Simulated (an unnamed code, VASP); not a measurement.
## NaH: VASP beside the unnamed code

One calculation is typed for both programs; each brings its own data sets and cutoff. How far apart do they land? The cell is taken from a series of VASP runs on this material, whose earlier steps may have relaxed, scaled or displaced it; both programs get it as it stands.

Main program and level: unnamed code; plane waves, with VASP 6.6.1 beside it; relaxation of cell and atoms at PBEsol and relaxation of cell and atoms at PBE.

**1. Starting point**

The structure is cubic, space group Fm-3m (No. 225). The conventional cell has a = 4.788 Å, b = 4.788 Å, c = 4.788 Å, α = 90.00°, β = 90.00°, γ = 90.00°. Na has 6 H at 2.39 Å nearest. Nearest to H lie 6 Na at 2.39 Å. Farther neighbours are not listed.

**2. The unnamed code: relaxation of cell and atoms, PBEsol**

The unnamed code runs on its default PAW (the set named soft_2) files.

The relaxed volume is the usual yardstick between codes: its relative difference is about their pressure difference at one cell divided by the bulk modulus.

File input.yaml:

```yaml
crystal:
  lattice:
    - [0.0, 2.3937711374, 2.3937711374]
    - [2.3937711374, 0.0, 2.3937711374]
    - [2.3937711374, 2.3937711374, 0.0]
  atoms:
    - { symbol: Na, position: [0.0, 0.0, 0.0] }
    - { symbol: H, position: [0.5, 0.5, 0.5] }
hamiltonian:
  xc: pbesol
  pseudopotentials: { kind: paw }
kpoints:
  mp_grid: { grid: [8, 8, 8] }
scf:
  occupations: { method: gaussian, width: 0.03 }
relax:
  f_tol: 0.01
  max_steps: 60
  cell: { stress_tol: 0.05 }
output:
  forces: true
  stress: true
```

Run with:

```console
dft run input.yaml --threads 4 --pin off --max-ram 9216MiB --backend cpu --events-out ev --progress --plain --runs-dir out
```

Numbers of over 12 decimals in the logs are rounded to 6 here.

Output:

```text
Engine: dft, aarch64-unknown-linux-gnu
Pseudopotentials: kind: paw
Pseudopotential: Na, paw, valence charge 9, recommended cutoff 420 eV (normal), Na.paw
Pseudopotential: H, paw, valence charge 1, recommended cutoff 420 eV (normal), H.paw
Functional definition: PBEsol
  exchange = pbesol_x
  correlation = pbesol_c
Crystal: 2 atoms, lattice volume = 27.433 Å³
Basis set: ecut = 420 eV, 537 PW (Γ), exchange–correlation on 48×48×48 points (8 copies of the dense FFT grid, shifted against one another)
Bands: 9, of which v1, the nominal top of the filled ones, is band 5 counted from 1 (4 counted from 0)
Symmetry: 48 space group operations
Space group: Fm-3m (ITA 225), of the structure as read, at distance tolerance 3.0e-5 Å
k-points: 29 of 512
Non-local potential: Na, projectors of the file, l = 0: 3, l = 1: 2, l = 2: 1
Non-local potential: H, projectors of the file, l = 0: 2, l = 1: 1
PAW form: soft (Blöchl's): semilocal exchange-correlation on the pseudo side does not see the compensation charge
PAW frozen core: Na, regenerated for the run's functional, and the local potential with it (the file was generated under x = pbe(κ = 0.804, μ = 0.219515), c = pbe(β = 0.066725))
PAW one-centre angular grid: Na, 110 points (default); XC on 64 Gauss nodes
PAW one-centre angular grid: H, 110 points (default); XC on 64 Gauss nodes
Initial density: superposition of atomic densities (neutral atoms: chi_scale 0, normalization atom), corrected by the library's trained network
Initial wavefunctions: pseudopotential atomic-orbital guess
Functional: x = pbesol(κ = 0.804, μ = 0.123457), c = pbesol(β = 0.046)
SCF iter   1: F=—  HF=-1491.914737 eV  |F-HF|=—  |Δ(HF+E_count)|=         —  Δρ=6.63e-3  dr2=1.03e-2  ethr=1.77e-3  ⟨swp⟩=5.8  Hψ=1744  notcnv=0
preconditioner: auto → none  [insulator: Δε(μ)=3.512 eV  Ē_g=11.109 eV  σ=0.030 eV  W_gap=1.00  n_scr=8 (ndim 8)  ℏωp=10.0 eV  f_vac=0.000  D(μ)=0.00/eV (n_scr^D=0)  ε∞_Penn≈1.8]
SCF iter   2: F=—  HF=-1491.910857 eV  |F-HF|=—  |Δ(HF+E_count)|=   3.88e-3  Δρ=1.92e-3  dr2=9.22e-4  ethr=1.03e-4  ⟨swp⟩=2.0  Hψ=582  notcnv=0
SCF iter   3: F=—  HF=-1491.910574 eV  |F-HF|=—  |Δ(HF+E_count)|=   2.83e-4  Δρ=8.90e-5  dr2=1.20e-6  ethr=9.22e-6  ⟨swp⟩=2.0  Hψ=289  notcnv=0
SCF iter   4: F=—  HF=-1491.910568 eV  |F-HF|=—  |Δ(HF+E_count)|=   5.96e-6  Δρ=2.87e-5  dr2=1.20e-7  ethr=1.20e-8  ⟨swp⟩=2.0  Hψ=298  notcnv=0
iter 5 did not close the SCF: its close was put off for the readings that it lacked (scf_convergence_deferred on its scf_iter line)
SCF iter   5: F=-1491.910568 eV  HF=-1491.910568 eV  |F-HF|=7.24e-10  |Δ(HF+E_count)|=   3.10e-7  Δρ=4.85e-6  dr2=5.61e-9  ethr=1.20e-9  ⟨swp⟩=3.0  Hψ=406  notcnv=0
SCF iter   6: F=-1491.910568 eV  HF=-1491.910568 eV  |F-HF|=1.36e-11  |Δ(HF+E_count)|=  3.59e-10  Δρ=3.47e-7  dr2=1.01e-11  ethr=5.61e-11  ⟨swp⟩=1.9  Hψ=783  notcnv=0
SCF 1 converged in 6 iterations: F = -1491.910568 eV  dr2 = 1.01e-11
  greatest PAW one-centre occupation: 0.999 electrons in one spin orbital (limit 2), on the Na atom at site 0 (counted from 0), in its partial waves of l = 0
relax step   1: F+E_penalty+E_count = -1491.91056823 eV  Δ(F+E_penalty+E_count) = +0.000e0 eV  max|allowed force component| = 5.845e-31 eV/Å  Δτ_max = 0.0000 Å  P = +0.063 GPa  Ω = 27.433 Å³  (6 SCF iters, dr2 threshold 1.00e-7 eV, accepted)
[...]
relax step   2: F+E_penalty+E_count = -1491.91055782 eV  Δ(F+E_penalty+E_count) = +1.040e-5 eV  max|allowed force component| = 1.315e-31 eV/Å  Δτ_max = 0.0000 Å  P = +0.007 GPa  Ω = 27.497 Å³  energy of the carried Pulay correction = -2.436e-5 eV  (3 SCF iters, dr2 threshold 1.01e-8 eV, accepted)
[...]
relax step   3: F+E_penalty+E_count = -1491.91058832 eV  Δ(F+E_penalty+E_count) = -3.049e-5 eV  max|allowed force component| = 3.431e-31 eV/Å  Δτ_max = 0.0000 Å  P = +0.008 GPa  Ω = 27.497 Å³  stress off target by 7.52e-3 GPa  SCF on the basis re-selected at this cell (its energy is not comparable with the rows above)  (4 SCF iters)
basis re-selected at this cell: Δ(F+E_penalty+E_count) = -3.049e-5 eV, ΔP = +0.000 GPa vs the last step (what re-selecting the basis moved, of the pressure what is left beyond the Pulay correction that the steps carried, after the strain that the cell walked since its last selection, with what the two solves' SCF thresholds leave and, on support functions, any second-order correction that the steps lacked; it is no m [...]
SCF converged after 4 iterations
Free energy (F): -1491.910588 eV
Harris-Foulkes:  -1491.910588 eV  (|F-HF|=2.27e-12)
Internal energy: -1491.910588 eV  (E = F + TS)
E sigma→0 (E₀):  -1491.910588 eV
Fermi energy:    2.781750 eV
--- Per-component energies (eV) ---
  E_band       = -224.448345
  E_kinetic    = 133.887423
  E_local      = -1320.284171  (includes V_loc(G=0)·N_el)
  E_nonlocal   = 117.281318
  E_hartree    = 472.587723
  E_xc         = -47.214407
  E_vxc        = -61.147004  (∫ρ·V_xc dr)
  E_paw        = -253.790632  (= ΣΔE_a)
  E_vpaw       = -39.360452  (= ΣTr[D̂ρ^β])
  E_aug_tail   = -0.000911  (compensation charges beyond the density's cutoff)
  E_ewald      = -594.431624
  E_core_change = 0.054694  (= ΣΔE_core)
  E_smearing   = -0.000000  (= −TS)
  E_closure    = 0.000000  (closes the sum)
  Σ components = -1491.910588   (vs F -1491.910588, Δ=0.00e0)
--- Forces (eV/Å), atoms counted from 1 ---
  atom   1  Na    -0.00000000     0.00000000     0.00000000
  atom   2  H      0.00000000    -0.00000000    -0.00000000
  max |Σ_I F_I| component: 5.63e-31 eV/Å
--- Stress (GPa, compression-positive) ---
        0.007524       0.000000       0.000000
        0.000000       0.007524       0.000000
        0.000000       0.000000       0.007524
  P = ⅓ Tr σ = 0.0075 GPa (0.075 kbar)
--- Relaxed structure (2 steps of the walk, 2 accepted, 1 SCFs on fresh bases) ---
  F+E_penalty+E_count = -1491.91058832 eV   max|allowed force component| = 3.431e-31 eV/Å   (the final SCF, on the basis selected at the relaxed cell)
  cell:  # Å, volume = 27.4968 Å³
    - [0, 2.395618, 2.395618]
    - [2.395618, 0, 2.395618]
    - [2.395618, 2.395618, 0]
  atoms:
    - { symbol: Na, position: [0, 0, 0] }
    - { symbol: H, position: [0.5, 0.5, 0.5] }
```

Elapsed: 1.2 s, on 4 threads of Arm Neoverse V1, shared host; peak memory 0.26 GiB; 2.3 s of CPU time.

**3. VASP: relaxation of cell and atoms, PBEsol**

The same cell, functional, mesh and smearing now go to VASP, with its own data sets and cutoff.

Lines of VASP's logs that name or quote its potential files are left out.

File INCAR:

```
SYSTEM = NaH
PREC = Accurate
ENCUT = 450
EDIFF = 1E-06
NELM = 100
ISMEAR = 0
SIGMA = 0.03
LREAL = .FALSE.
ALGO = Normal
GGA = PS
NBANDS = 10
LORBIT = 11
LWAVE = .FALSE.
LCHARG = .FALSE.
KPAR = 4
IBRION = 2
NSW = 50
ISIF = 3
EDIFFG = -0.006
```

File POSCAR:

```
NaH
1.0
    0.0000000000      2.3937711374      2.3937711374
    2.3937711374      0.0000000000      2.3937711374
    2.3937711374      2.3937711374      0.0000000000
Na H
1 1
Direct
    0.0000000000      0.0000000000      0.0000000000
    0.5000000000      0.5000000000      0.5000000000
```

File KPOINTS:

```
Automatic mesh
0
Gamma
8 8 8
0 0 0
```

PAW data sets: Na_pv and H (PBE family, release 64).

Run with:

```console
mpirun -np 4 vasp_std
```

Output:

```text
[banner, memory and clock lines left out]
running    4 mpi-ranks, on    1 nodes
 distrk:  each k-point on    1 cores,    4 groups
 distr:  one band on    1 cores,    1 groups

 POSCAR found type information on POSCAR NaH
 POSCAR found :  2 types and       2 ions
|                                                                             |
|               ----> ADVICE to this user running VASP <----                  |
|                                                                             |
|     You enforced a specific xc type in the INCAR file but a different       |
|     [... a line on the potential file left out ...]
|     I HOPE YOU KNOW WHAT YOU ARE DOING!                                     |
|                                                                             |

 LDA part: xc-table for (Slater+PW92), standard interpolation
 POSCAR, INCAR and KPOINTS ok, starting setup
 FFT: planning ... GRIDC
 FFT: planning ... GRID_SOFT
 FFT: planning ... GRID
 WAVECAR not read
 entering main loop
       N       E                     dE             d eps       ncg     rms          rms(c)
DAV:   1     0.292971724843E+02    0.29297E+02   -0.44145E+03   584   0.760E+02
DAV:   2    -0.450426576068E+01   -0.33801E+02   -0.33413E+02   604   0.172E+02
DAV:   3    -0.545722263925E+01   -0.95296E+00   -0.95193E+00   710   0.297E+01
DAV:   4    -0.546308877765E+01   -0.58661E-02   -0.58657E-02   670   0.235E+00
DAV:   5    -0.546314707510E+01   -0.58297E-04   -0.58297E-04   656   0.237E-01    0.292E+00
DAV:   6    -0.516523864983E+01    0.29791E+00   -0.30154E-01   734   0.360E+00    0.136E+00
DAV:   7    -0.508277129200E+01    0.82467E-01   -0.27279E-01   632   0.250E+00    0.321E-01
DAV:   8    -0.508510692269E+01   -0.23356E-02   -0.68547E-03   642   0.108E+00    0.632E-02
DAV:   9    -0.508512474955E+01   -0.17827E-04   -0.61462E-04   724   0.328E-01    0.169E-02
DAV:  10    -0.508511624833E+01    0.85012E-05   -0.33276E-05   648   0.455E-02    0.281E-03
DAV:  11    -0.508511718302E+01   -0.93469E-06   -0.12517E-06   644   0.684E-03
   1 F= -.50851172E+01 E0= -.50851172E+01  d E =-.508512E+01
 curvature:   0.00 expect dE= 0.000E+00 dE for cont linesearch  0.000E+00
 trial: gam= 0.00000 g(F)=  0.205E-63 g(S)=  0.764E-04 ort = 0.000E+00 (trialstep = 0.100E+01)
 search vector abs. value=  0.764E-04
 bond charge predicted
       N       E                     dE             d eps       ncg     rms          rms(c)
DAV:   1    -0.508538565926E+01   -0.26941E-03   -0.64439E-03   630   0.144E+00    0.101E-01
DAV:   2    -0.508523533691E+01    0.15032E-03   -0.16028E-04   642   0.232E-01    0.514E-02
DAV:   3    -0.508518011481E+01    0.55222E-04   -0.79795E-05   644   0.158E-01    0.496E-03
DAV:   4    -0.508517582191E+01    0.42929E-05   -0.31151E-06   604   0.322E-02    0.644E-04
DAV:   5    -0.508517572947E+01    0.92440E-07   -0.25949E-08   306   0.238E-03
   2 F= -.50851757E+01 E0= -.50851757E+01  d E =-.585465E-04
 trial-energy change:   -0.000059  1 .order   -0.000056   -0.000076   -0.000035
 step:   1.8379(harm=  1.8379)  dis= 0.00000  next Energy=    -5.085187 (dE=-0.702E-04)
 bond charge predicted
       N       E                     dE             d eps       ncg     rms          rms(c)
DAV:   1    -0.508535332411E+01   -0.17750E-03   -0.45469E-03   630   0.121E+00    0.846E-02
DAV:   2    -0.508524820246E+01    0.10512E-03   -0.11254E-04   634   0.195E-01    0.431E-02
DAV:   3    -0.508520891609E+01    0.39286E-04   -0.56072E-05   634   0.132E-01    0.416E-03
DAV:   4    -0.508520575762E+01    0.31585E-05   -0.21993E-06   530   0.271E-02    0.534E-04
DAV:   5    -0.508520569039E+01    0.67230E-07   -0.19782E-08   296   0.201E-03
   3 F= -.50852057E+01 E0= -.50852057E+01  d E =-.885074E-04
 curvature:  -0.92 expect dE=-0.310E-05 dE for cont linesearch -0.310E-05
 trial: gam=-0.16600 g(F)=  0.459E-61 g(S)=  0.338E-05 ort = 0.161E-04 (trialstep = 0.117E+01)
 search vector abs. value=  0.149E-06
 reached required accuracy - stopping structural energy minimisation
```

Hardware: 4 MPI ranks of Intel Xeon 6975P-C (Granite Rapids), shared host.

OUTCAR, selected parts (step 3):

```text
ion  position               nearest neighbor table
   1  0.000  0.000  0.000-
   2  0.500  0.500  0.500-

  LATTYP: Found a face centered cubic cell.
 ALAT       =     4.7875422748

 Subroutine GETGRP returns: Found 48 space group operations
 (whereof 48 operations were pure point group operations)

The static configuration has the point symmetry O_h .

 Found     29 irreducible k-points:

   k-points           NKPTS =     29   k-points in BZ     NKDIM =     29   number of bands    NBANDS=     10

   dimension x,y,z NGX =    24 NGY =   24 NGZ =   24
   dimension x,y,z NGXF=    48 NGYF=   48 NGZF=   48

   ENCUT  =  450.0 eV  33.07 Ry    5.75 a.u.   5.86  5.86  5.86*2*pi/ulx,y,z

   NELECT =       8.0000    total number of electrons

 k-points in reciprocal lattice and weights: Automatic mesh
   0.00000000  0.00000000  0.00000000       0.002
   0.12500000  0.00000000  0.00000000       0.016
   0.25000000  0.00000000  0.00000000       0.016
   0.37500000  0.00000000  0.00000000       0.016
   0.50000000  0.00000000  0.00000000       0.008
   0.12500000  0.12500000  0.00000000       0.012
   0.25000000  0.12500000  0.00000000       0.047
   0.37500000  0.12500000  0.00000000       0.047
   0.50000000  0.12500000  0.00000000       0.047
[...]
-0.37500000  0.50000000  0.12500000       0.023
  -0.25000000  0.50000000  0.25000000       0.012

 average (electrostatic) potential at core
       1 -48.6414       2 -33.6290

 E-fermi :  -0.7259

 k-point     1 :       0.0000    0.0000    0.0000
  band No.  band energies     occupation
      1     -22.9335      2.00000
      2     -22.9334      2.00000
      3     -22.9334      2.00000
      4      -4.8065      2.00000
      5       9.7133      0.00000
      6      14.6481      0.00000
      7      14.6481      0.00000
      8      14.6481      0.00000
      9      15.6776      0.00000
    ...

 k-point     2 :       0.1250    0.0000    0.0000
  band No.  band energies     occupation
      1     -22.9493      2.00000
      2     -22.9352      2.00000
      3     -22.9352      2.00000
      4      -4.5271      2.00000
      5       8.7553      0.00000
      6      12.0211      0.00000
      7      13.8751      0.00000
      8      13.8751      0.00000
      9      16.6075      0.00000
    ...

 k-point     3 :       0.2500    0.0000    0.0000
  band No.  band energies     occupation
      1     -22.9878      2.00000
      2     -22.9398      2.00000
      3     -22.9398      2.00000
      4      -3.7328      2.00000
      5       6.2722      0.00000
      6      10.5943      0.00000
      7      13.0793      0.00000
      8      13.0793      0.00000
      9      16.5846      0.00000
    ...

  Total       -0.0068297     -0.0068297     -0.0068297     -0.0000000      0.0000000      0.0000000
  in kB       -0.4006007     -0.4006007     -0.4006007     -0.0000000      0.0000000      0.0000000
  external PRESSURE =      -0.4006007 kB  Pullay stress =       0.0000000 kB

  energy-cutoff  :      450.00
  volume of cell :       27.31
      direct lattice vectors                 reciprocal lattice vectors
    -0.000000000  2.390322467  2.390322467    -0.209176798  0.209176798  0.209176798
     2.390322467 -0.000000000  2.390322467     0.209176798 -0.209176798  0.209176798
     2.390322467  2.390322467 -0.000000000     0.209176798  0.209176798 -0.209176798

 POSITION                                       TOTAL-FORCE (eV/Angst)
 -----------------------------------------------------------------------------------
      2.39032      2.39032     -0.00000         0.000000      0.000000      0.000000
      2.39032      2.39032      2.39032        -0.000000     -0.000000     -0.000000
 -----------------------------------------------------------------------------------
    total drift:                                0.000000      0.000000     -0.000000

  FREE ENERGIE OF THE ION-ELECTRON SYSTEM (eV)
  ---------------------------------------------------
  free  energy   TOTEN  =        -5.0852056904 eV

  energy  without entropy=       -5.0852056904  energy(sigma->0) =       -5.08520569

 reached required accuracy - stopping structural energy minimisation

 total charge
# of ion       s       p       d       tot
------------------------------------------
    1        0.064   5.993   0.000   6.057
    2        0.505   0.001   0.000   0.505
--------------------------------------------------
tot          0.569   5.993   0.000   6.562

[... 3 further parts left out ...]
```

**4. Differences**

Known differences besides the potentials themselves: both relaxations stop at a tolerance, which leaves soft axes loose, and VASP keeps its plane-wave basis; the data sets hold 10 valence electrons in the unnamed code (default PAW (the set named soft_2) files) and 8 in VASP; the cutoff is 420 eV in the unnamed code and 450 eV in VASP; the unnamed code makes its cores anew for this functional, VASP keeps those of its PBE data sets; VASP leaves aspherical gradient terms in its spheres out (LASPH is not set), the unnamed code keeps them; the unnamed code adds a Pulay correction to the stress that steers its cell, VASP none. Total energies have different zeros and are not compared.

Compared:

| quantity | unnamed code | VASP | difference |
| --- | --- | --- | --- |
| volume (Å³) | 27.50 | 27.31 | +0.67 % |
| edge a after relaxation, in the typed setting (Å) | 3.388 | 3.380 | +0.22 % |

The walks stopped with 0.01 GPa left in the unnamed code and -0.04 GPa in VASP; each walk ends within a tolerance, so the volume difference is uncertain by about these residues over the bulk modulus, most in soft cells.

(Part 1 of 2 ends here.)

[Lines on the potential files, build, host, timing and source positions are cut from VASP's logs without a mark.]

[Logs are printed without paths, hosts, clocks, repeated set-up lines and the standing remarks that a program may print on its own settings, such as how far it seeks lower states.]

[Hosts, paths, dates, database ids (printed as entryN), source tags and the programs' standing remarks are cut or masked in the printed files.]
